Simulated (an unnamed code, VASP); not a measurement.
**AlP in two plane-wave programs**

Wanted: the spread between two codes on one cell, functional and k mesh. The cell is taken from a series of runs on this material, whose earlier steps may have relaxed, scaled, displaced or heated it; both programs get it as it stands.

Program: the unnamed code. Level of theory: plane waves, with VASP 6.6.1 beside it; PBE. Results are calculated unless marked as measured.

### 1. The structure

Symmetry: I-4m2, No. 119, tetragonal system. Conventional cell: a = 3.816 Å, b = 3.816 Å, c = 5.612 Å, α = 90.00°, β = 90.00°, γ = 90.00°. Nearest to Al lie 4 P at 2.37 Å. Nearest to P lie 4 Al at 2.37 Å. Farther neighbours are not listed.

### 2. VASP: zone-centre phonons, PBE, pair 1

Second derivatives magnify differences that forces hide, and they need a tight electronic threshold.

Lines of VASP's logs that name or quote its potential files are left out.

The input, INCAR:

```
SYSTEM = AlP
PREC = Accurate
ENCUT = 500
EDIFF = 1E-08
NELM = 120
ISMEAR = 0
SIGMA = 0.01
LREAL = .FALSE.
ALGO = Normal
GGA = PE
NBANDS = 10
LORBIT = 11
LWAVE = .FALSE.
LCHARG = .FALSE.
ISIF = 2
IBRION = 8
LEPSILON = .TRUE.
LASPH = .TRUE.
GGA_COMPAT = .FALSE.
EFERMI = MIDGAP
KPAR = 2
```

The input, POSCAR:

```
AlP
1.0
    0.0000000000      2.6985069666      2.8062342844
    2.6985069666      0.0000000000      2.8062342844
    2.6985069666      2.6985069666      0.0000000000
Al P
1 1
Direct
    0.0000000000      0.0000000000      0.0000000000
    0.7500000000      0.7500000000      0.7500000000
```

The input, KPOINTS:

```
Automatic mesh
0
Gamma
12 12 12
0 0 0
```

Potentials, in the order of the species: Al and P (PBE family, release 64).

Launch:

```bash
mpirun -np 2 vasp_std
```

Numbers of over 12 decimals in the logs are rounded to 6 here.

Log:

```text
[banner, memory and clock lines left out]
running    2 mpi-ranks, on    1 nodes
 distrk:  each k-point on    1 cores,    2 groups
 distr:  one band on    1 cores,    1 groups

 POSCAR found type information on POSCAR AlP
 POSCAR found :  2 types and       2 ions
 LDA part: xc-table for (Slater+PW92), standard interpolation
 POSCAR, INCAR and KPOINTS ok, starting setup
 FFT: planning ... GRIDC
 FFT: planning ... GRID_SOFT
 FFT: planning ... GRID
 WAVECAR not read
 entering main loop
       N       E                     dE             d eps       ncg     rms          rms(c)
DAV:   1     0.112761842140E+02    0.11276E+02   -0.30286E+03  3268   0.585E+02
DAV:   2    -0.989307631580E+01   -0.21169E+02   -0.20329E+02  4428   0.908E+01
DAV:   3    -0.107063508360E+02   -0.81327E+00   -0.81191E+00  3978   0.179E+01
DAV:   4    -0.107131955325E+02   -0.68447E-02   -0.68440E-02  4052   0.200E+00
DAV:   5    -0.107133018511E+02   -0.10632E-03   -0.10632E-03  4060   0.229E-01    0.450E+00
DAV:   6    -0.104063115491E+02    0.30699E+00   -0.64891E-01  3592   0.321E+00    0.287E+00
DAV:   7    -0.103637345026E+02    0.42577E-01   -0.22283E-01  3936   0.206E+00    0.144E+00
DAV:   8    -0.103641016905E+02   -0.36719E-03   -0.15466E-02  3600   0.655E-01    0.228E-01
DAV:   9    -0.103640360302E+02    0.65660E-04   -0.70198E-04  3668   0.158E-01    0.942E-02
DAV:  10    -0.103641971107E+02   -0.16108E-03   -0.25265E-04  3600   0.914E-02    0.133E-02
DAV:  11    -0.103641989912E+02   -0.18805E-05   -0.28703E-05  4308   0.246E-02    0.102E-02
DAV:  12    -0.103641995906E+02   -0.59944E-06   -0.13481E-06  3686   0.760E-03    0.474E-03
DAV:  13    -0.103641999563E+02   -0.36563E-06   -0.64155E-07  3694   0.397E-03    0.206E-03
DAV:  14    -0.103641999086E+02    0.47703E-07   -0.22848E-08  3732   0.855E-04    0.126E-03
DAV:  15    -0.103641998874E+02    0.21164E-07   -0.41408E-09  1908   0.340E-04    0.351E-04
DAV:  16    -0.103641998821E+02    0.52833E-08   -0.76864E-10  1738   0.160E-04
   1 F= -.10364200E+02 E0= -.10364200E+02  d E =0.000000E+00
 Linear response reoptimize wavefunctions to high precision
DAV:   1    -0.103641998820E+02    0.15058E-09   -0.10224E-10  2168   0.647E-05
DAV:   2    -0.103641998820E+02   -0.29161E-10   -0.13140E-11  1696   0.268E-05
 Linear response G [H, r] |phi>, progress :
  Direction:   1
       N       E                     dE             d eps       ncg     rms
RMM:   1    -0.404355074737E+02   -0.40436E+02    0.24212E+00  8431   0.439E+01
RMM:   2    -0.306034872028E+02    0.98320E+01   -0.41305E+00  5391   0.121E+01
RMM:   3    -0.305843218458E+02    0.19165E-01   -0.12344E-01  5461   0.211E+00
RMM:   4    -0.305830553304E+02    0.12665E-02   -0.31141E-03  5728   0.344E-01
RMM:   5    -0.305830191254E+02    0.36205E-04   -0.23646E-04  5700   0.641E-02
RMM:   6    -0.305830083406E+02    0.10785E-04   -0.23367E-05  5896   0.141E-02
RMM:   7    -0.305830069846E+02    0.13559E-05   -0.35620E-06  5862   0.317E-03
RMM:   8    -0.305830066437E+02    0.34095E-06   -0.19575E-06  6189   0.819E-04
RMM:   9    -0.305830066619E+02   -0.18237E-07   -0.48176E-06  5504   0.231E-04
RMM:  10    -0.305830066151E+02    0.46821E-07   -0.36310E-06  4134   0.881E-05
RMM:  11    -0.305830066157E+02   -0.57396E-09   -0.19272E-06  3158   0.580E-05
RMM:  12    -0.305830066173E+02   -0.16361E-08   -0.22701E-06  2525   0.541E-05
RMM:  13    -0.305830066175E+02   -0.17296E-09   -0.23418E-06  2030   0.541E-05
RMM:  14    -0.305830066191E+02   -0.15924E-08   -0.23212E-06  1727   0.541E-05
 Linear response G [H, r] |phi>, progress :
  Direction:   2
       N       E                     dE             d eps       ncg     rms
RMM:   1    -0.336153053907E+02   -0.33615E+02    0.41949E+01  8301   0.422E+01
RMM:   2    -0.269316498567E+02    0.66837E+01   -0.33873E+00  5368   0.110E+01
RMM:   3    -0.269163880199E+02    0.15262E-01   -0.10734E-01  5441   0.193E+00
RMM:   4    -0.269152405877E+02    0.11474E-02   -0.27944E-03  5697   0.322E-01
RMM:   5    -0.269152139940E+02    0.26594E-04   -0.20765E-04  5705   0.610E-02
RMM:   6    -0.269152052647E+02    0.87292E-05   -0.19575E-05  5911   0.135E-02
RMM:   7    -0.269152042531E+02    0.10116E-05   -0.36000E-06  5889   0.307E-03
RMM:   8    -0.269152041128E+02    0.14034E-06   -0.22997E-06  6165   0.793E-04
RMM:   9    -0.269152040276E+02    0.85221E-07   -0.14461E-06  5471   0.221E-04
RMM:  10    -0.269152039490E+02    0.78597E-07    0.40734E-07  4177   0.836E-05
RMM:  11    -0.269152039450E+02    0.39316E-08    0.79208E-08  3207   0.540E-05
 Linear response G [H, r] |phi>, progress :
  Direction:   3
       N       E                     dE             d eps       ncg     rms
RMM:   1    -0.366230983159E+02   -0.36623E+02    0.21678E+01  8240   0.425E+01
RMM:   2    -0.287555740887E+02    0.78675E+01   -0.36296E+00  5366   0.114E+01
RMM:   3    -0.287409210781E+02    0.14653E-01   -0.10608E-01  5393   0.200E+00
RMM:   4    -0.287404535761E+02    0.46750E-03   -0.22407E-03  5645   0.332E-01
[...]
Linear response to external field, progress :
  Direction:   1
       N       E                     dE             d eps       ncg     rms          rms(c)
RMM:   1    -0.840652949030E+00   -0.84065E+00   -0.33683E+00 22135   0.329E+00
RMM:   2    -0.869199945912E+00   -0.28547E-01   -0.12692E-02 15684   0.667E-01    0.143E+00
[...]
RMM:   5    -0.902772381518E+00   -0.25296E-01   -0.13716E-03  9054   0.241E-01    0.607E-02
RMM:   6    -0.902907984334E+00   -0.13560E-03   -0.44200E-05  9570   0.358E-02    0.420E-02
RMM:   7    -0.904126483557E+00   -0.12185E-02   -0.30152E-05  9076   0.332E-02    0.650E-03
RMM:   8    -0.904160369615E+00   -0.33886E-04   -0.12394E-06  9810   0.464E-03    0.894E-04
RMM:   9    -0.904211563482E+00   -0.51194E-04   -0.19689E-07  9323   0.259E-03    0.118E-03
RMM:  10    -0.904206395261E+00    0.51682E-05   -0.42842E-08 10014   0.538E-04    0.374E-04
RMM:  11    -0.904204363170E+00    0.20321E-05   -0.45667E-08  9387   0.223E-04    0.573E-05
RMM:  12    -0.904205962071E+00   -0.15989E-05    0.93603E-08  7294   0.544E-05    0.782E-06
 change of polarisation eV/A/(eV/A) component  3 :     0.561     0.135     1.646
 dielectric tensor                  component  3 :     2.483     0.596     8.289
 Linear response DOF=           4
 Linear response progress:
  Degree of freedom:   1/  4
       N       E                     dE             d eps       ncg     rms          rms(c)
RMM:   1    -0.716819628223E-02   -0.71682E-02   -0.18668E-03 23670   0.572E-01
RMM:   2    -0.587826279479E-02    0.12899E-02   -0.50974E-04 14719   0.142E-01    0.639E-02
RMM:   3    -0.580423046634E-02    0.74032E-04   -0.30466E-05 15562   0.343E-02    0.389E-02
RMM:   4    -0.577208936412E-02    0.32141E-04   -0.26482E-05 14774   0.338E-02    0.559E-03
RMM:   5    -0.575504969888E-02    0.17040E-04   -0.15924E-06 15829   0.818E-03    0.108E-03
RMM:   6    -0.575029221951E-02    0.47575E-05   -0.10362E-07 16057   0.180E-03    0.564E-04
RMM:   7    -0.574817009944E-02    0.21221E-05   -0.24516E-08 15879   0.753E-04    0.132E-04
RMM:   8    -0.574793328578E-02    0.23681E-06   -0.35905E-09 16216   0.224E-04    0.376E-05
RMM:   9    -0.574796909989E-02   -0.35814E-07   -0.95639E-10 16383   0.642E-05    0.996E-06
RMM:  10    -0.574795117938E-02    0.17921E-07    0.28885E-09 16675   0.174E-05    0.406E-06
RMM:  11    -0.574794991199E-02    0.12674E-08   -0.41648E-10 16867   0.505E-06    0.746E-07
 first order change of Fermi-energy  -0.10469E-04
 force on displaced ion       1 direction 1 :  -9.995  -0.000  -0.000
 Born effective charge ion    1 direction 1 :   2.187   0.000   0.000
 Linear response progress:
  Degree of freedom:   2/  4
       N       E                     dE             d eps       ncg     rms          rms(c)
RMM:   1    -0.726199669087E-02   -0.72620E-02    0.17149E-04 13591   0.588E-01
RMM:   2    -0.606601385476E-02    0.11960E-02   -0.48741E-04  8721   0.140E-01    0.675E-02
RMM:   3    -0.600087900635E-02    0.65135E-04   -0.33581E-05  9168   0.359E-02    0.404E-02
RMM:   4    -0.598766815065E-02    0.13211E-04   -0.27620E-05  8660   0.330E-02    0.744E-03
RMM:   5    -0.597319968789E-02    0.14468E-04   -0.18834E-06  9184   0.939E-03    0.109E-03
RMM:   6    -0.596903880589E-02    0.41609E-05   -0.78716E-08  9418   0.184E-03    0.575E-04
RMM:   7    -0.596668677350E-02    0.23520E-05   -0.17014E-08  9314   0.771E-04    0.130E-04
RMM:   8    -0.596654241170E-02    0.14436E-06   -0.76065E-10  9514   0.201E-04    0.451E-05
RMM:   9    -0.596651794170E-02    0.24470E-07    0.25429E-10  9469   0.740E-05    0.103E-05
RMM:  10    -0.596650145860E-02    0.16483E-07    0.13565E-09  9888   0.150E-05    0.471E-06
RMM:  11    -0.596649731056E-02    0.41480E-08   -0.54599E-10  9561   0.502E-06    0.738E-07
 first order change of Fermi-energy   0.13561E+01
 force on displaced ion       1 direction 3 :   0.000   0.000 -10.267
 Born effective charge ion    1 direction 3 :   0.000   0.000   2.334
 Linear response progress:
  Degree of freedom:   3/  4
       N       E                     dE             d eps       ncg     rms          rms(c)
RMM:   1    -0.497795645363E-01   -0.49780E-01    0.42095E-02 22529   0.146E+00
RMM:   2    -0.486379721060E-01    0.11416E-02   -0.10411E-03 14733   0.215E-01    0.111E-01
RMM:   3    -0.489597172477E-01   -0.32175E-03   -0.12800E-04 15291   0.572E-02    0.601E-02
RMM:   4    -0.494894151060E-01   -0.52970E-03   -0.89728E-05 15325   0.451E-02    0.145E-02
RMM:   5    -0.495078787698E-01   -0.18464E-04   -0.49965E-06 15871   0.141E-02    0.627E-03
RMM:   6    -0.495073966895E-01    0.48208E-06   -0.56719E-08 16453   0.177E-03    0.536E-03
RMM:   7    -0.495081225064E-01   -0.72582E-06   -0.84144E-08 15647   0.156E-03    0.379E-04
RMM:   8    -0.495074016123E-01    0.72089E-06   -0.19638E-09 16534   0.193E-04    0.193E-04
RMM:   9    -0.495071553824E-01    0.24623E-06   -0.10302E-10 15995   0.112E-04    0.591E-05
RMM:  10    -0.495072770788E-01   -0.12170E-06   -0.23712E-09 17120   0.173E-05    0.133E-05
RMM:  11    -0.495072975380E-01   -0.20459E-07   -0.59403E-09 16451   0.825E-06    0.145E-06
RMM:  12    -0.495072975378E-01    0.25015E-12    0.94948E-09 15907   0.255E-06    0.110E-06
 first order change of Fermi-energy   0.54473E-04
 force on displaced ion       2 direction 1 :  -9.996   0.000   0.000
 Born effective charge ion    2 direction 1 :  -2.189   0.000   0.000
 Linear response progress:
  Degree of freedom:   4/  4
       N       E                     dE             d eps       ncg     rms          rms(c)
RMM:   1    -0.500716014257E-01   -0.50072E-01    0.46078E-02 12988   0.147E+00
RMM:   2    -0.490243426416E-01    0.10473E-02   -0.10914E-03  8688   0.220E-01    0.117E-01
RMM:   3    -0.493593972290E-01   -0.33505E-03   -0.15434E-04  8927   0.617E-02    0.625E-02
RMM:   4    -0.499129213452E-01   -0.55352E-03   -0.10669E-04  8929   0.482E-02    0.152E-02
RMM:   5    -0.499342116085E-01   -0.21290E-04   -0.57326E-06  9292   0.152E-02    0.660E-03
RMM:   6    -0.499342260930E-01   -0.14485E-07   -0.61429E-08  9546   0.190E-03    0.567E-03
RMM:   7    -0.499357457589E-01   -0.15197E-05   -0.91601E-08  9200   0.164E-03    0.479E-04
RMM:   8    -0.499352712463E-01    0.47451E-06   -0.93374E-10  9657   0.209E-04    0.190E-04
RMM:   9    -0.499349571970E-01    0.31405E-06    0.54286E-10  9317   0.123E-04    0.693E-05
RMM:  10    -0.499351011011E-01   -0.14390E-06    0.68337E-10 10003   0.190E-05    0.931E-06
RMM:  11    -0.499351209909E-01   -0.19890E-07    0.23246E-09  9548   0.948E-06    0.200E-06
RMM:  12    -0.499351201071E-01    0.88382E-09    0.39247E-09  9443   0.257E-06    0.210E-06
 first order change of Fermi-energy  -0.13554E+01
 force on displaced ion       2 direction 3 :  -0.000  -0.000 -10.267
 Born effective charge ion    2 direction 3 :   0.000   0.000  -2.336
 Born effective charges drift removed
 Linear response finished
```

OUTCAR, selected parts (step 2):

```text
ion  position               nearest neighbor table
   1  0.000  0.000  0.000-   2 2.37   2 2.37   2 2.37   2 2.37
   2  0.750  0.750  0.750-   1 2.37   1 2.37   1 2.37   1 2.37

  LATTYP: Found a body centered tetragonal cell.
 ALAT       =     3.8162651503
 C/A-ratio  =     1.4706704979

 Subroutine GETGRP returns: Found  8 space group operations
 (whereof  8 operations were pure point group operations)

The static configuration has the point symmetry D_2d.

 Found    163 irreducible k-points:

   k-points           NKPTS =    163   k-points in BZ     NKDIM =    163   number of bands    NBANDS=     10

   dimension x,y,z NGX =    28 NGY =   28 NGZ =   28
   dimension x,y,z NGXF=    56 NGYF=   56 NGZF=   56

   ENCUT  =  500.0 eV  36.75 Ry    6.06 a.u.   7.10  7.10  6.96*2*pi/ulx,y,z

   NELECT =       8.0000    total number of electrons

 k-points in reciprocal lattice and weights: Automatic mesh
   0.00000000  0.00000000  0.00000000       0.001
   0.08333333 -0.00000000  0.00000000       0.005
   0.16666667 -0.00000000  0.00000000       0.005
   0.25000000 -0.00000000  0.00000000       0.005
   0.33333333 -0.00000000  0.00000000       0.005
   0.41666667 -0.00000000  0.00000000       0.005
   0.50000000 -0.00000000  0.00000000       0.002
   0.08333333  0.08333333  0.00000000       0.001
   0.16666667  0.08333333  0.00000000       0.005
[...]
-0.33333333  0.16666667  0.50000000       0.002
  -0.25000000  0.25000000  0.50000000       0.001

 average (electrostatic) potential at core
       1 -75.0980       2 -82.6091

  Total        0.6698763      0.6698763     -0.0204501      0.0000000      0.0000000      0.0000000
  in kB       26.2605713     26.2605713     -0.8016865      0.0000000      0.0000000      0.0000000
  external PRESSURE =      17.2398187 kB  Pullay stress =       0.0000000 kB

  energy-cutoff  :      500.00
  volume of cell :       40.87
      direct lattice vectors                 reciprocal lattice vectors
     0.000000000  2.698506967  2.806234284    -0.185287645  0.185287645  0.178174717
     2.698506967  0.000000000  2.806234284     0.185287645 -0.185287645  0.178174717
     2.698506967  2.698506967  0.000000000     0.185287645  0.185287645 -0.178174717

 POSITION                                       TOTAL-FORCE (eV/Angst)
 -----------------------------------------------------------------------------------
      0.00000      0.00000      0.00000        -0.000000      0.000000     -0.000000
      4.04776      4.04776      4.20935         0.000000     -0.000000      0.000000
 -----------------------------------------------------------------------------------
    total drift:                                0.000000      0.000000      0.000000

 MACROSCOPIC STATIC DIELECTRIC TENSOR (including local field effects in DFT)
 ------------------------------------------------------
           8.076835    -0.000000     0.000000
           0.000000     8.076835     0.000000
           0.000000    -0.000000     8.289190
 ------------------------------------------------------

 PIEZOELECTRIC TENSOR (including local field effects)  for field in x, y, z        (C/m^2)
          XX          YY          ZZ          XY          YZ          ZX
  --------------------------------------------------------------------------------
  x     0.00000     0.00000    -0.00000     0.00000     0.68898     0.00000
  y     0.00000     0.00000    -0.00000     0.00000     0.00000     0.68898
  z     0.00000     0.00000     0.00000     0.66732     0.00000     0.00000

 BORN EFFECTIVE CHARGES (including local field effects) (in |e|, cummulative output)
 ---------------------------------------------------------------------------------
 ion    1
    1     2.18844     0.00000     0.00000
    2     0.00000     2.18844     0.00000
    3     0.00000     0.00000     2.33526
 ion    2
    1    -2.18844     0.00000     0.00000
    2     0.00000    -2.18844     0.00000
    3     0.00000     0.00000    -2.33526

 Eigenvectors and eigenvalues of the dynamical matrix
 ----------------------------------------------------

   1 f  =   13.191418 THz    82.884122 2PiTHz  440.018329 cm-1    54.555295 meV
             X         Y         Z           dx          dy          dz
      0.000000  0.000000  0.000000     0.000000    0.000000    0.731056
      4.047760  4.047760  4.209351     0.000000   -0.000000   -0.682317

   2 f  =   13.015911 THz    81.781379 2PiTHz  434.164050 cm-1    53.829457 meV
             X         Y         Z           dx          dy          dz
      0.000000  0.000000  0.000000     0.712172   -0.165056    0.000000
      4.047760  4.047760  4.209351    -0.664706    0.154056   -0.000000

   3 f  =   13.015911 THz    81.781379 2PiTHz  434.164050 cm-1    53.829457 meV
             X         Y         Z           dx          dy          dz
      0.000000  0.000000  0.000000    -0.165056   -0.712172    0.000000
      4.047760  4.047760  4.209351     0.154056    0.664706   -0.000000

   4 f/i=    0.000075 THz     0.000468 2PiTHz    0.002487 cm-1     0.000308 meV
             X         Y         Z           dx          dy          dz
      0.000000  0.000000  0.000000     0.000000   -0.000000    0.682317
      4.047760  4.047760  4.209351     0.000000   -0.000000    0.731056

   5 f/i=    0.000215 THz     0.001353 2PiTHz    0.007182 cm-1     0.000890 meV
             X         Y         Z           dx          dy          dz
      0.000000  0.000000  0.000000     0.113693   -0.672786   -0.000000
      4.047760  4.047760  4.209351     0.121812   -0.720829   -0.000000

   6 f/i=    0.000215 THz     0.001353 2PiTHz    0.007182 cm-1     0.000890 meV
             X         Y         Z           dx          dy          dz
      0.000000  0.000000  0.000000    -0.672786   -0.113693   -0.000000
      4.047760  4.047760  4.209351    -0.720829   -0.121812   -0.000000

 MACROSCOPIC STATIC DIELECTRIC TENSOR IONIC CONTRIBUTION
 ------------------------------------------------------
           2.121386     0.000000     0.000000
           0.000000     2.121386     0.000000
           0.000000     0.000000     2.351736
 ------------------------------------------------------

 ELASTIC MODULI CONTR FROM IONIC RELAXATION (kBar)
 Direction    XX          YY          ZZ          XY          YZ          ZX
 --------------------------------------------------------------------------------
 XX           0.0000      0.0000      0.0000      0.0000      0.0000      0.0000
 YY           0.0000      0.0000      0.0000      0.0000      0.0000      0.0000
 ZZ           0.0000      0.0000      0.0000      0.0000      0.0000      0.0000
 XY           0.0000      0.0000      0.0000   -254.5802      0.0000      0.0000
 YZ           0.0000      0.0000      0.0000      0.0000   -273.1393     -0.0000
 ZX           0.0000      0.0000      0.0000      0.0000     -0.0000   -259.5684
 --------------------------------------------------------------------------------

 PIEZOELECTRIC TENSOR IONIC CONTR  for field in x, y, z        (C/m^2)
          XX          YY          ZZ          XY          YZ          ZX
  --------------------------------------------------------------------------------
  x     0.00000     0.00000     0.00000     0.00000    -0.71627    -0.00000
  y     0.00000     0.00000     0.00000     0.00000    -0.00000    -0.69825
  z     0.00000     0.00000     0.00000    -0.72808     0.00000     0.00000
```

(Part 1 of 2 ends here.)

[Lines on the potential files, build, host, timing and source positions are cut from VASP's logs without a mark.]

[Logs are printed without paths, hosts, clocks, repeated set-up lines and the standing remarks that a program may print on its own settings, such as how far it seeks lower states.]

[Hosts, paths, dates, database ids (printed as entryN), source tags and the programs' standing remarks are cut or masked in the printed files.]

[VASP runs that did not converge can be left out without a line of their own.]
